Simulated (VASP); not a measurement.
# BiPd (P6_3/mmc) in VASP: further runs

BiPd is run at these levels: r2SCAN; tasks: single point.

Everything below comes from runs of VASP 6.6.1. Logs are shortened: lines on timing, memory, paths and dates and some standing lists are left out, and cuts for length are marked.

## 1. The cell of the first run

The structure is hexagonal, space group P6_3/mmc (No. 194). Conventional cell: a = 4.286 Å, b = 4.286 Å, c = 5.765 Å, α = 90.00°, β = 90.00°, γ = 120.00°. Within 3.8 Å of Bi (site symmetry -6m2) lie 6 Pd at 2.86 Å and 6 Bi at 3.80 Å. Within 3.8 Å of Pd (site symmetry -3m) lie 6 Bi at 2.86 Å and 2 Pd at 2.88 Å.

## 2. Single point, r2SCAN

Contents of POSCAR:

```
BiPd
1.0
    4.2856642782      0.0000000000      0.0000000000
   -2.1428321391      3.7114967124      0.0000000000
    0.0000000000      0.0000000000      5.7648770077
Bi Pd
2 2
Direct
    0.3333333333      0.6666666667      0.2500000000
    0.6666666667      0.3333333333      0.7500000000
    0.0000000000      0.0000000000      0.0000000000
    0.0000000000      0.0000000000      0.5000000000
```

Contents of INCAR.step1:

```
  PREC = Accurate
  ENCUT = 520
  ISMEAR = -1
  SIGMA = 0.15
  LREAL = F
  LASPH = T
  NELM = 100
  NBANDS = 33
  GGA = PE
  ALGO = Normal
  EDIFF = 1E-4
  LWAVE = T
  LCHARG = F
```

Contents of INCAR.step2:

```
  PREC = Accurate
  ENCUT = 520
  EDIFF = 1E-6
  ISMEAR = -1
  SIGMA = 0.15
  LREAL = F
  LASPH = T
  NELM = 100
  ALGO = Normal
  ISIF = 2
  LWAVE = F
  LCHARG = F
  METAGGA = R2SCAN
  LMIXTAU = T
  NBANDS = 33
  ISTART = 1
```

Contents of KPOINTS:

```
regular mesh
0
Gamma
  6 6 4
```

Potentials or basis: VASP PAW PBE potentials, release 64 (Bi_d, Pd).

Started as:

```
$ cat potpaw_PBE.64/Bi_d/POTCAR potpaw_PBE.64/Pd/POTCAR > POTCAR
$ cp INCAR.step1 INCAR
$ mpirun -np 1 vasp_std > vasp.out
$ cp INCAR.step2 INCAR
$ mpirun -np 1 vasp_std > vasp.out
```

OUTCAR:

```text
PREC = Accurate
   ENCUT = 520
   EDIFF = 1E-6
   ISMEAR = -1
   LREAL = F
   LASPH = T
   NELM = 100
   ISIF = 2
   METAGGA = R2SCAN
   ISTART = 1

 ion  position               nearest neighbor table
   1  0.333  0.667  0.250-   3 2.86   4 2.86   3 2.86   4 2.86   3 2.86   4 2.86   2 3.80   2 3.80
                             2 3.80   2 3.80   2 3.80   2 3.80
   2  0.667  0.333  0.750-   3 2.86   4 2.86   3 2.86   4 2.86   3 2.86   4 2.86   1 3.80   1 3.80
                             1 3.80   1 3.80   1 3.80   1 3.80
   3  0.000  0.000  0.000-   1 2.86   2 2.86   2 2.86   1 2.86   2 2.86   1 2.86   4 2.88   4 2.88

   4  0.000  0.000  0.500-   1 2.86   2 2.86   2 2.86   1 2.86   2 2.86   1 2.86   3 2.88   3 2.88

  LATTYP: Found a hexagonal cell.
 ALAT       =     4.2856642782
 C/A-ratio  =     1.3451536643

  Lattice vectors:

 A1 = (   4.2856642782,   0.0000000000,   0.0000000000)
 A2 = (  -2.1428321391,   3.7114967124,   0.0000000000)
 A3 = (   0.0000000000,   0.0000000000,   5.7648770077)

Analysis of symmetry for initial positions (statically):
=====================================================================
 Subroutine PRICEL returns:
 Original cell was already a primitive cell.

 Routine SETGRP: Setting up the symmetry group for a
 hexagonal supercell.

 Subroutine GETGRP returns: Found 24 space group operations
 (whereof 12 operations were pure point group operations)
 out of a pool of 24 trial point group operations.

The static configuration has the point symmetry D_3d.
 The point group associated with its full space group is D_6h.

Analysis of symmetry for dynamics (positions and initial velocities):
=====================================================================
 Subroutine PRICEL returns:
 Original cell was already a primitive cell.

 Routine SETGRP: Setting up the symmetry group for a
 hexagonal supercell.

 Subroutine GETGRP returns: Found 24 space group operations
 (whereof 12 operations were pure point group operations)
 out of a pool of 24 trial point group operations.

The dynamic configuration has the point symmetry D_3d.
 The point group associated with its full space group is D_6h.

 Subroutine INISYM returns: Found 24 space group operations
 (whereof 12 operations are pure point group operations),
 and found     1 'primitive' translations

----------------------------------------------------------------------------------------

[... 91 lines left out ...]
   NELM   =    100;   NELMIN=  2; NELMDL=  0     # of ELM steps
   EDIFF  = 0.1E-05   stopping-criterion for ELM
   LREAL  =      F    real-space projection
   EDIFFG = 0.1E-04   stopping-criterion for IOM
   NSW    =      0    number of steps for IOM
   IBRION =     -1    ionic relax: 0-MD 1-quasi-New 2-CG
   NFREE  =      0    steps in history (QN), initial steepest desc. (CG)
   ISIF   =      2    stress and relaxation
   ISYM   =      2    0-nonsym 1-usesym 2-fastsym
   POTIM  = 0.5000    time-step for ionic-motion
   TEBEG  =    0.0;   TEEND  =   0.0 temperature during run
   PSTRESS=    0.0 pullay stress
   NELECT =      50.0000    total number of electrons
   NUPDOWN=      -1.0000    fix difference up-down
   EMIN   =  10.00;   EMAX   =-10.00  energy-range for DOS
   EFERMI =   0.00;   METHOD = LEGACY
   ISMEAR =    -1;   SIGMA  =   0.15  broadening in eV -4-tet -1-fermi 0-gaus
   EFERMI_NEDOS =   21; number of points for ismear=-14 and -15
   IALGO  =     38    algorithm
   IMIX   =      4    mixing-type and parameters
     AMIX     =   0.40;   BMIX     =  1.00
     AMIX_MAG =   1.60;   BMIX_MAG =  1.00
  volume/ion in A,a.u.               =      22.92       154.70
  Fermi-wavevector in a.u.,A,eV,Ry     =   1.337455  2.527423 24.337898  1.788785
  Thomas-Fermi vector in A             =   2.466002
   LORBIT       =      0    0 simple, 1 ext, 2 COOP (PROOUT), +10 PAW based schemes
   METAGGA = R2SCAN    functional components
   LHFCALC =     F    Hartree Fock is set to
   AEXX    =    0.0000 exact exchange contribution
   IVDW    =     0    specifies the selected vdW correction
   LEPSILON=     F    determine dielectric tensor
   LRPA    =     F    only Hartree local field effects (RPA)
 non-spin polarized calculation
  energy-cutoff  :      520.00
  volume of cell :       91.70
 maximum number of plane-waves:      2480
 NGX is ok and might be reduce to    32
   NGX = 15   NGY = 15   NGZ = 21

 number of electron      50.0000014 magnetization

 Free energy of the ion-electron system (eV)
  ---------------------------------------------------
  ext. energy  EPLUGINS =         0.00000000
  ---------------------------------------------------
  free energy    TOTEN  =      -164.16569322 eV

  energy without entropy =     -164.02263211  energy(sigma->0) =     -164.09416266

 E-fermi :   8.3428     XC(G=0): -11.9671

 val. band max:        8.2133710678   @ k =   0.5000  -0.0000   0.2500
 cond. band min:       8.3468494104   @ k =   0.0000   0.0000   0.0000
 fundamental gap:      0.1334783426
 Fermi energy:         8.3428000440

 k-point     1 :       0.0000    0.0000    0.0000
  band No.  band energies     occupation
      1     -15.1475      2.00000
      2     -15.1475      2.00000
      3     -15.1046      2.00000
      4     -15.1032      2.00000
      5     -15.1032      2.00000
      6     -15.0964      2.00000
[... 745 lines left out ...]
     32      15.7465      0.00000
     33      17.7887      0.00000

------------------------ aborting loop because EDIFF is reached ----------------------------------------

  FORCE on cell =-STRESS in cart. coord.  units (eV):
  Direction    XX          YY          ZZ          XY          YZ          ZX
  --------------------------------------------------------------------------------------
  -------------------------------------------------------------------------------------
  Total       -0.3949228     -0.3949233     -0.5618331      0.0000000      0.0000000     -0.0000000
  in kB       -6.9002607     -6.9002703     -9.8165899      0.0000000      0.0000000     -0.0000000
  external PRESSURE =      -7.8723736 kB  Pullay stress =       0.0000000 kB

 VOLUME and BASIS-vectors are now :
 -----------------------------------------------------------------------------
  energy-cutoff  :      520.00
  volume of cell :       91.70
      direct lattice vectors                 reciprocal lattice vectors
     4.285664278  0.000000000  0.000000000     0.233336056  0.134716541  0.000000000
    -2.142832139  3.711496712  0.000000000     0.000000000  0.269433083  0.000000000
     0.000000000  0.000000000  5.764877008     0.000000000  0.000000000  0.173464238

 POSITION                                       TOTAL-FORCE (eV/Angst)
 -----------------------------------------------------------------------------------
     -0.00000      2.47433      1.44122        -0.000000      0.000000      0.000000
      2.14283      1.23717      4.32366         0.000000      0.000000     -0.000000
      0.00000      0.00000      0.00000         0.000000      0.000000     -0.000000
      0.00000      0.00000      2.88244         0.000000      0.000000     -0.000000
 -----------------------------------------------------------------------------------
    total drift:                               -0.000000      0.000000      0.000000

  FREE ENERGIE OF THE ION-ELECTRON SYSTEM (eV)
  ---------------------------------------------------
  free  energy   TOTEN  =      -164.1656932158 eV

  energy  without entropy=     -164.0226321072  energy(sigma->0) =     -164.09416266
```

OUTCAR.step1:

```text
PREC = Accurate
   ENCUT = 520
   ISMEAR = -1
   LREAL = F
   LASPH = T
[... 983 lines left out ...]
     -0.00000      2.47433      1.44122         0.000000      0.000000      0.000000
      2.14283      1.23717      4.32366        -0.000000      0.000000      0.000000
      0.00000      0.00000      0.00000         0.000000      0.000000      0.000000
      0.00000      0.00000      2.88244        -0.000000      0.000000      0.000000
 -----------------------------------------------------------------------------------
    total drift:                               -0.000000      0.000000      0.000000

  FREE ENERGIE OF THE ION-ELECTRON SYSTEM (eV)
  ---------------------------------------------------
  free  energy   TOTEN  =       -19.5169144882 eV

  energy  without entropy=      -19.3689464053  energy(sigma->0) =      -19.44293045
```

OSZICAR.step1:

```text
N       E                     dE             d eps       ncg     rms          rms(c)
DAV:   1     0.529367953108E+03    0.52937E+03   -0.25023E+04  1386   0.180E+03
DAV:   2     0.310167715265E+02   -0.49835E+03   -0.47794E+03  1426   0.495E+02
DAV:   3    -0.179244142050E+02   -0.48941E+02   -0.47357E+02  1625   0.161E+02
DAV:   4    -0.196578261843E+02   -0.17334E+01   -0.17277E+01  1582   0.313E+01
DAV:   5    -0.197472249966E+02   -0.89399E-01   -0.89393E-01  1982   0.670E+00    0.610E+00
DAV:   6    -0.195723071780E+02    0.17492E+00   -0.26960E-01  1669   0.450E+00    0.332E+00
DAV:   7    -0.195254589364E+02    0.46848E-01   -0.11336E-01  1739   0.296E+00    0.121E+00
DAV:   8    -0.195174412283E+02    0.80177E-02   -0.49136E-02  1456   0.160E+00    0.334E-01
DAV:   9    -0.195169541731E+02    0.48706E-03   -0.59418E-03  1646   0.751E-01    0.583E-02
DAV:  10    -0.195169144882E+02    0.39685E-04   -0.22460E-04  1129   0.176E-01
   1 F= -.19516914E+02 E0= -.19442930E+02  d E =-.147968E+00
```

Wall time 1.9 min (1 thread of Intel Xeon 6975P-C (Granite Rapids), shared host); peak memory 0.25 GiB.

What came out:

| Property | Result |
| --- | --- |
| Free energy | -164.1657 eV |
| Pressure | -0.8 GPa |
| Band gap on the k mesh | zero (bands 25 and 26 overlap by 3.97 eV) |

Stress tensor (GPa, compression positive):
```
-0.69  0.00  0.00
 0.00 -0.69  0.00
 0.00  0.00 -0.98
```

Levels at points of the mesh, in eV from the Fermi level:
| k point | band 22 | band 23 | band 24 | band 25 | band 26 | band 27 | band 28 | band 29 |
| --- | --- | --- | --- | --- | --- | --- | --- | --- |
| (0.00, 0.00, 0.00) | -2.03 | 0.00 | 0.92 | 0.92 | 3.08 | 3.18 | 3.18 | 3.37 |
| (0.50, 0.00, 0.00) | -2.14 | -2.01 | -1.99 | -1.96 | -1.28 | 1.74 | 4.13 | 4.78 |
| (0.00, 0.00, 0.50) | -2.86 | -0.77 | -0.77 | 2.42 | 2.42 | 2.42 | 2.42 | 5.49 |
| (0.50, 0.00, 0.50) | -2.69 | -2.39 | -2.39 | 0.76 | 0.76 | 1.60 | 1.60 | 4.97 |

Caveat: the PAW data sets were made with another functional, which shifts forces and pressure a little; spin-orbit coupling is left out, which moves the levels of the heavy elements.

## 3. Single point, r2SCAN

This run uses another cell than the first one, of 23.37 Å³/atom.

Contents of POSCAR:

```
BiPd
1.0
    4.3129622388      0.0000000000      0.0000000000
   -2.1564811194      3.7351374563      0.0000000000
    0.0000000000      0.0000000000      5.8015969596
Bi Pd
2 2
Direct
    0.3333333333      0.6666666667      0.2500000000
    0.6666666667      0.3333333333      0.7500000000
    0.0000000000      0.0000000000      0.0000000000
    0.0000000000      0.0000000000      0.5000000000
```

Contents of INCAR.step1:

```
PREC = Accurate
ENCUT = 520
ISMEAR = -1
SIGMA = 0.15
LREAL = F
LASPH = T
NELM = 60
NBANDS = 33
GGA = PE
ALGO = Normal
EDIFF = 1E-4
LWAVE = T
LCHARG = F
```

Contents of INCAR.step2:

```
PREC = Accurate
ENCUT = 520
EDIFF = 1E-6
ISMEAR = -1
SIGMA = 0.15
LREAL = F
LASPH = T
NELM = 60
ALGO = Normal
ISIF = 2
LWAVE = F
LCHARG = F
METAGGA = R2SCAN
LMIXTAU = T
NBANDS = 33
ISTART = 1
```

KPOINTS is that of step 2.

Potentials or basis: VASP PAW PBE potentials, release 64 (Bi_d, Pd).

Started as:

```
$ cat potpaw_PBE.64/Bi_d/POTCAR potpaw_PBE.64/Pd/POTCAR > POTCAR
$ cp INCAR.step1 INCAR
$ mpirun -np 1 vasp_std > vasp.out
$ cp INCAR.step2 INCAR
$ mpirun -np 1 vasp_std > vasp.out
```

It took 2 min on 1 thread of Intel Xeon 6975P-C (Granite Rapids), shared host; peak memory 0.25 GiB.

It converged, with:

| Property | Result |
| --- | --- |
| Free energy | -164.1483 eV |
| Pressure | -2.5 GPa |
| Band gap on the k mesh | zero (bands 25 and 26 overlap by 3.87 eV) |

Stress tensor (GPa, compression positive):
```
-2.42  0.00  0.00
 0.00 -2.42  0.00
 0.00  0.00 -2.70
```

Levels at points of the mesh, in eV from the Fermi level:
| k point | band 21 | band 22 | band 23 | band 24 | band 25 | band 26 | band 27 | band 28 | band 29 | band 30 |
| --- | --- | --- | --- | --- | --- | --- | --- | --- | --- | --- |
| (0.00, 0.00, 0.00) | -1.98 | -1.98 | 0.00 | 0.90 | 0.90 | 3.02 | 3.11 | 3.11 | 3.37 | 3.67 |
| (0.50, 0.00, 0.00) | -2.28 | -2.08 | -1.96 | -1.94 | -1.90 | -1.28 | 1.71 | 4.04 | 4.75 | 5.02 |
| (0.00, 0.00, 0.50) | -2.78 | -2.78 | -0.79 | -0.79 | 2.37 | 2.37 | 2.37 | 2.37 | 5.42 | 5.42 |
| (0.50, 0.00, 0.50) | -2.61 | -2.61 | -2.33 | -2.33 | 0.76 | 0.76 | 1.55 | 1.55 | 4.91 | 4.91 |

Caveat: the PAW data sets were made with another functional, which shifts forces and pressure a little; spin-orbit coupling is left out, which moves the levels of the heavy elements.
